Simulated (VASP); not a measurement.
# TlBi2 (P6/mmm) in VASP: a series of runs, part 2 of 2

VASP 6.6.1. Earlier steps stand in the parts before.

## Step 3: Single point, BLYP

Contents of INCAR:

```
PREC = Accurate ; ENCUT = 520
EDIFF = 1E-6 ; ISMEAR = -1
SIGMA = 0.1 ; LREAL = False
LASPH = True ; NELM = 100
ALGO = Normal ; ISIF = 2
LWAVE = False ; LCHARG = False
GGA = B5 ; ALDAX = 1.0
AGGAX = 1.0 ; AGGAC = 1.0
ALDAC = 0.0 ; NBANDS = 28
```

Contents of KPOINTS:

```
Automatic mesh
0
Gamma
  6 6 8
```

Contents of POSCAR:

```
TlBi2
1.0
    5.7086645000      0.0000000000      0.0000000000
   -2.8543322500      4.9438484800      0.0000000000
    0.0000000000      0.0000000000      3.3937555800
Tl Bi
1 2
Direct
    0.0000000000      0.0000000000      0.0000000000
    0.6666666667      0.3333333333      0.5000000000
    0.3333333333      0.6666666667      0.5000000000
```

Potentials or basis: VASP PAW PBE potentials, release 64 (Tl_d, Bi_d).

Command:

```console
cat potpaw_PBE.64/Tl_d/POTCAR potpaw_PBE.64/Bi_d/POTCAR > POTCAR
mpirun -np 1 vasp_std > vasp.out
```

OUTCAR:

```text
PREC = Accurate
   ENCUT = 520
   EDIFF = 1E-6
   ISMEAR = -1
   LREAL = False
   LASPH = True
   NELM = 100
   ISIF = 2
   GGA = B5

 ion  position               nearest neighbor table
   1  0.000  0.000  0.000-   2 3.71   3 3.71   2 3.71   3 3.71   2 3.71   2 3.71   3 3.71   3 3.71
                             2 3.71   2 3.71   3 3.71   3 3.71
   2  0.667  0.333  0.500-   3 3.30   3 3.30   3 3.30   1 3.71   1 3.71   1 3.71   1 3.71   1 3.71
                             1 3.71
   3  0.333  0.667  0.500-   2 3.30   2 3.30   2 3.30   1 3.71   1 3.71   1 3.71   1 3.71   1 3.71
                             1 3.71

  LATTYP: Found a hexagonal cell.
 ALAT       =     5.7086645000
 C/A-ratio  =     0.5944920357

  Lattice vectors:

 A1 = (   5.7086645000,   0.0000000000,   0.0000000000)
 A2 = (  -2.8543322500,   4.9438484800,   0.0000000000)
 A3 = (   0.0000000000,   0.0000000000,   3.3937555800)

Analysis of symmetry for initial positions (statically):
=====================================================================
 Subroutine PRICEL returns:
 Original cell was already a primitive cell.

 Routine SETGRP: Setting up the symmetry group for a
 hexagonal supercell.

 Subroutine GETGRP returns: Found 24 space group operations
 (whereof 24 operations were pure point group operations)
 out of a pool of 24 trial point group operations.

The static configuration has the point symmetry D_6h.

Analysis of symmetry for dynamics (positions and initial velocities):
=====================================================================
 Subroutine PRICEL returns:
 Original cell was already a primitive cell.

 Routine SETGRP: Setting up the symmetry group for a
 hexagonal supercell.

 Subroutine GETGRP returns: Found 24 space group operations
 (whereof 24 operations were pure point group operations)
 out of a pool of 24 trial point group operations.

The dynamic configuration has the point symmetry D_6h.

 Subroutine INISYM returns: Found 24 space group operations
 (whereof 24 operations are pure point group operations),
 and found     1 'primitive' translations

----------------------------------------------------------------------------------------

                                     Primitive cell

  volume of cell :      95.7812

  direct lattice vectors                    reciprocal lattice vectors
     5.708664500  0.000000000  0.000000000     0.175172319  0.101135786  0.000000000
    -2.854332250  4.943848480  0.000000000     0.000000000  0.202271571  0.000000000
     0.000000000  0.000000000  3.393755580     0.000000000  0.000000000  0.294658816

  length of vectors
     5.708664500  5.708664501  3.393755580     0.202271571  0.202271571  0.294658816

  position of ions in fractional coordinates (direct lattice)
     0.000000000  0.000000000  0.000000000
     0.666666667  0.333333333  0.500000000
     0.333333333  0.666666667  0.500000000

  ion indices of the primitive-cell ions
   primitive index   ion index
                 1           1
                 2           2
                 3           3

----------------------------------------------------------------------------------------

 KPOINTS: Automatic mesh

Automatic generation of k-mesh.
 Grid dimensions read from file:
 generate k-points for:    6    6    8

 Generating k-lattice:

  Cartesian coordinates                     Fractional coordinates (reciprocal lattice)
     0.029195387  0.016855964  0.000000000     0.166666667  0.000000000  0.000000000
     0.000000000  0.033711929  0.000000000     0.000000000  0.166666667  0.000000000
     0.000000000  0.000000000  0.036832352     0.000000000  0.000000000  0.125000000

  Length of vectors
     0.033711929  0.033711929  0.036832352

  Shift w.r.t. Gamma in fractional coordinates (k-lattice)
     0.000000000  0.000000000  0.000000000

 Subroutine IBZKPT returns following result:
 ===========================================

 Found     35 irreducible k-points:

 Following reciprocal coordinates:
            Coordinates               Weight
  0.000000  0.000000  0.000000      1.000000
  0.166667  0.000000  0.000000      6.000000
  0.333333  0.000000  0.000000      6.000000
  0.500000 -0.000000  0.000000      3.000000
  0.166667  0.166667  0.000000      6.000000
  0.333333  0.166667  0.000000     12.000000
[... 16 lines left out ...]
  0.166667  0.000000  0.375000     12.000000
  0.333333  0.000000  0.375000     12.000000
 [... further k-points ...]
   k-points           NKPTS =     35   k-points in BZ     NKDIM =     35   number of bands    NBANDS=     28
   number of dos      NEDOS =    301   number of ions     NIONS =      3
   total plane-waves  NPLWV =  49392
   dimension x,y,z NGX =    42 NGY =   42 NGZ =   28
   dimension x,y,z NGXF=    84 NGYF=   84 NGZF=   56
   ions per type =               1   2
   NGX,Y,Z   is equivalent  to a cutoff of  12.23, 12.23, 13.72 a.u.
   NGXF,Y,Z  is equivalent  to a cutoff of  24.46, 24.46, 27.43 a.u.
 SYSTEM =  unknown system
   PREC   = accura    normal or accurate (medium, high low for compatibility)
   ISTART =      0    job   : 0-new  1-cont  2-samecut
   ICHARG =      2    charge: 1-file 2-atom 10-const
   ISPIN  =      1    spin polarized calculation?
   LNONCOLLINEAR =      F non collinear calculations
   LSORBIT =      F    spin-orbit coupling
   LASPH  =      T    aspherical Exc in radial PAW
   ENCUT  =  520.0 eV  38.22 Ry    6.18 a.u.  10.61 10.61  6.31*2*pi/ulx,y,z
   NELM   =    100;   NELMIN=  2; NELMDL= -5     # of ELM steps
   EDIFF  = 0.1E-05   stopping-criterion for ELM
   LREAL  =      F    real-space projection
[... 7 lines left out ...]
   TEBEG  =    0.0;   TEEND  =   0.0 temperature during run
   PSTRESS=    0.0 pullay stress
   NELECT =      43.0000    total number of electrons
   NUPDOWN=      -1.0000    fix difference up-down
   EMIN   =  10.00;   EMAX   =-10.00  energy-range for DOS
   EFERMI =   0.00;   METHOD = LEGACY
   ISMEAR =    -1;   SIGMA  =   0.10  broadening in eV -4-tet -1-fermi 0-gaus
   EFERMI_NEDOS =   21; number of points for ismear=-14 and -15
   IALGO  =     38    algorithm
   IMIX   =      4    mixing-type and parameters
     AMIX     =   0.40;   BMIX     =  1.00
     AMIX_MAG =   1.60;   BMIX_MAG =  1.00
  volume/ion in A,a.u.               =      31.93       215.45
  Fermi-wavevector in a.u.,A,eV,Ry     =   1.253538  2.368844 21.379624  1.571358
  Thomas-Fermi vector in A             =   2.387386
   LORBIT       =      0    0 simple, 1 ext, 2 COOP (PROOUT), +10 PAW based schemes
   GGA     = B5    functional components
   LHFCALC =     F    Hartree Fock is set to
   AEXX    =    0.0000 exact exchange contribution
   IVDW    =     0    specifies the selected vdW correction
   LEPSILON=     F    determine dielectric tensor
   LRPA    =     F    only Hartree local field effects (RPA)
 non-spin polarized calculation
  energy-cutoff  :      520.00
  volume of cell :       95.78
 maximum number of plane-waves:      2641
   NGX = 21   NGY = 21   NGZ = 13

 number of electron      42.9999997 magnetization

 Free energy of the ion-electron system (eV)
  ---------------------------------------------------
  ext. energy  EPLUGINS =         0.00000000
  ---------------------------------------------------
  free energy    TOTEN  =        -7.95650273 eV

  energy without entropy =       -7.90270527  energy(sigma->0) =       -7.92960400

 E-fermi :   7.5488     XC(G=0):  -9.3751

 val. band max:        7.5286473269   @ k =   0.1667   0.1667   0.3750
 cond. band min:       7.5530697798   @ k =   0.5000  -0.0000   0.2500
 fundamental gap:      0.0244224530
 Fermi energy:         7.5487974663

 k-point     1 :       0.0000    0.0000    0.0000
  band No.  band energies     occupation
      1     -15.4968      2.00000
      2     -15.4151      2.00000
      3     -15.4151      2.00000
      4     -15.3963      2.00000
      5     -15.3383      2.00000
      6     -15.3383      2.00000
[... 20 lines left out ...]
     27      14.2799      0.00000
     28      15.9330      0.00000

 k-point     2 :       0.1667    0.0000    0.0000
  band No.  band energies     occupation
      1     -15.4949      2.00000
      2     -15.4367      2.00000
      3     -15.4286      2.00000
      4     -15.3846      2.00000
      5     -15.3393      2.00000
      6     -15.3357      2.00000
[... 674 lines left out ...]
 k-point    24 :       0.3333    0.0000    0.3750
  band No.  band energies     occupation
      1     -15.4423      2.00000
      2     -15.4338      2.00000
      3     -15.3994      2.00000
      4     -15.3859      2.00000
      5     -15.3617      2.00000
      6     -15.3464      2.00000
[... 20 lines left out ...]
     27      11.3455      0.00000
     28      13.9355      0.00000

 [... further k-points ...]
[... 5 lines left out ...]
  --------------------------------------------------------------------------------------
  -------------------------------------------------------------------------------------
  Total        2.8177364      2.8177364      2.5831730      0.0000000      0.0000000     -0.0000000
  in kB       47.1336104     47.1336104     43.2099576      0.0000000      0.0000000     -0.0000000
  external PRESSURE =      45.8257261 kB  Pullay stress =       0.0000000 kB

 VOLUME and BASIS-vectors are now :
 -----------------------------------------------------------------------------
  energy-cutoff  :      520.00
  volume of cell :       95.78
      direct lattice vectors                 reciprocal lattice vectors
     5.708664500  0.000000000  0.000000000     0.175172319  0.101135786  0.000000000
    -2.854332250  4.943848480  0.000000000     0.000000000  0.202271571  0.000000000
     0.000000000  0.000000000  3.393755580     0.000000000  0.000000000  0.294658816

 POSITION                                       TOTAL-FORCE (eV/Angst)
 -----------------------------------------------------------------------------------
      0.00000      0.00000      0.00000        -0.000000      0.000000      0.000000
      2.85433      1.64795      1.69688         0.000000      0.000000      0.000000
     -0.00000      3.29590      1.69688        -0.000000     -0.000000     -0.000000
 -----------------------------------------------------------------------------------
    total drift:                                0.000000      0.000000     -0.000000

  FREE ENERGIE OF THE ION-ELECTRON SYSTEM (eV)
  ---------------------------------------------------
  free  energy   TOTEN  =        -7.9565027294 eV

  energy  without entropy=       -7.9027052708  energy(sigma->0) =       -7.92960400
```

OSZICAR:

```text
N       E                     dE             d eps       ncg     rms          rms(c)
DAV:   1     0.430775150903E+03    0.43078E+03   -0.22195E+04  1960   0.173E+03
DAV:   2     0.296900584036E+02   -0.40109E+03   -0.39333E+03  1976   0.476E+02
DAV:   3    -0.668391389617E+01   -0.36374E+02   -0.35821E+02  2320   0.155E+02
DAV:   4    -0.796084489616E+01   -0.12769E+01   -0.12727E+01  2168   0.296E+01
DAV:   5    -0.802608466044E+01   -0.65240E-01   -0.65230E-01  2708   0.646E+00    0.197E+00
DAV:   6    -0.796406789191E+01    0.62017E-01   -0.14019E-01  2208   0.355E+00    0.126E+00
DAV:   7    -0.795618526355E+01    0.78826E-02   -0.53813E-02  2316   0.220E+00    0.601E-01
DAV:   8    -0.795651468379E+01   -0.32942E-03   -0.55773E-03  2108   0.481E-01    0.754E-02
DAV:   9    -0.795649938792E+01    0.15296E-04   -0.94863E-04  2272   0.210E-01    0.453E-02
DAV:  10    -0.795650401241E+01   -0.46245E-05   -0.16569E-04  2192   0.129E-01    0.653E-03
DAV:  11    -0.795650330574E+01    0.70667E-06   -0.14918E-05  2448   0.302E-02    0.594E-03
DAV:  12    -0.795650272941E+01    0.57634E-06   -0.16913E-06  1592   0.900E-03
   1 F= -.79565027E+01 E0= -.79296040E+01  d E =-.537975E-01
```

stdout:

```text
POSCAR found type information on POSCAR TlBi
 POSCAR found :  2 types and       3 ions
 scaLAPACK will be used
 -----------------------------------------------------------------------------
|                                                                             |
|                                                                             |
|     You enforced a specific xc type in the INCAR file but a different       |
|     I HOPE YOU KNOW WHAT YOU ARE DOING!                                     |
|                                                                             |
 -----------------------------------------------------------------------------

 LDA part: xc-table for (Slater(with rela. corr.)+VWN5), standard interpolation
 POSCAR, INCAR and KPOINTS ok, starting setup
 FFT: planning ... GRIDC
 FFT: planning ... GRID_SOFT
 FFT: planning ... GRID
 WAVECAR not read
 entering main loop
```

It took 64 s on 1 thread of Intel Xeon Platinum 8375C at 2.90GHz (Ice Lake), shared host; peak memory 0.26 GiB.

What came out:

```
Free energy            : -7.9565 eV
Pressure               : 4.6 GPa
Band gap on the k mesh : zero (an odd number of electrons rules out a gap without spin polarisation)
```

Stress tensor (GPa, compression positive):
```
4.71 0.00 0.00
0.00 4.71 0.00
0.00 0.00 4.32
```

Caveat: the cell stands under pressure; the PAW data sets were made with another functional, which shifts forces and pressure a little; spin-orbit coupling is left out, which moves the levels of the heavy elements.

## Step 4: Single point, LDA

Contents of INCAR:

```
  PREC = Accurate
  ENCUT = 520
  EDIFF = 1E-7
  ISMEAR = -1
  SIGMA = 0.1
  LREAL = False
  LASPH = True
  NELM = 100
  ALGO = Normal
  ISIF = 2
  LWAVE = False
  LCHARG = False
  NBANDS = 28
```

Contents of KPOINTS:

```
regular mesh
0
Gamma
  6 6 8
```

POSCAR is that of step 3.

Potentials or basis: VASP PAW LDA potentials, release 64 (Tl_d, Bi_d).

Command:

```console
cat potpaw_LDA.64/Tl_d/POTCAR potpaw_LDA.64/Bi_d/POTCAR > POTCAR
mpirun -np 1 vasp_std > vasp.out
```

Run time: 49 s. Hardware: 1 thread of Intel Xeon Platinum 8375C at 2.90GHz (Ice Lake), shared host; peak memory 0.23 GiB.

It converged, with:

```
Free energy            : -12.0687 eV
Pressure               : -3.2 GPa
Band gap on the k mesh : zero (an odd number of electrons rules out a gap without spin polarisation)
```

Stress tensor (GPa, compression positive):
```
-3.07  0.00  0.00
 0.00 -3.07  0.00
 0.00  0.00 -3.40
```

Levels at points of the mesh, in eV from the Fermi level:
```csv
k point,band 20,band 21,band 22,band 23,band 24,band 25
"(0.00, 0.00, 0.00)",-3.21,-1.95,-1.95,2.10,5.19,6.35
"(0.50, 0.00, 0.00)",-0.61,-0.16,1.75,2.83,3.17,3.24
"(0.00, 0.00, 0.50)",-1.83,-1.79,-1.79,-0.43,1.37,1.37
"(0.50, 0.00, 0.50)",-2.70,-2.54,-2.30,1.20,2.16,2.18
```

Caveat: the cell stands under tension; spin-orbit coupling is left out, which moves the levels of the heavy elements.

## Step 5: Overview

```tsv
level	potentials or basis	gap on the mesh (eV)	pressure (GPa)
PBEsol	VASP PAW PBE potentials, release 64 (Tl_d, Bi_d)	none	-1.9
BLYP	VASP PAW PBE potentials, release 64 (Tl_d, Bi_d)	none	4.6
LDA	VASP PAW LDA potentials, release 64 (Tl_d, Bi_d)	none	-3.2
```

Alike in all rows: task single point; no spin polarisation; cell as given; k mesh 6 × 6 × 8; cutoff (eV) 520; smearing fermi-dirac 0.1 eV.

Caveats: spin-orbit coupling is left out, which moves the levels of the heavy elements; the PAW data sets were made with another functional, which shifts forces and pressure a little (at least some runs); the cell stands under pressure (at least some runs); the cell stands under tension (at least some runs).

Absolute energies hang on the potentials; compare differences alone.
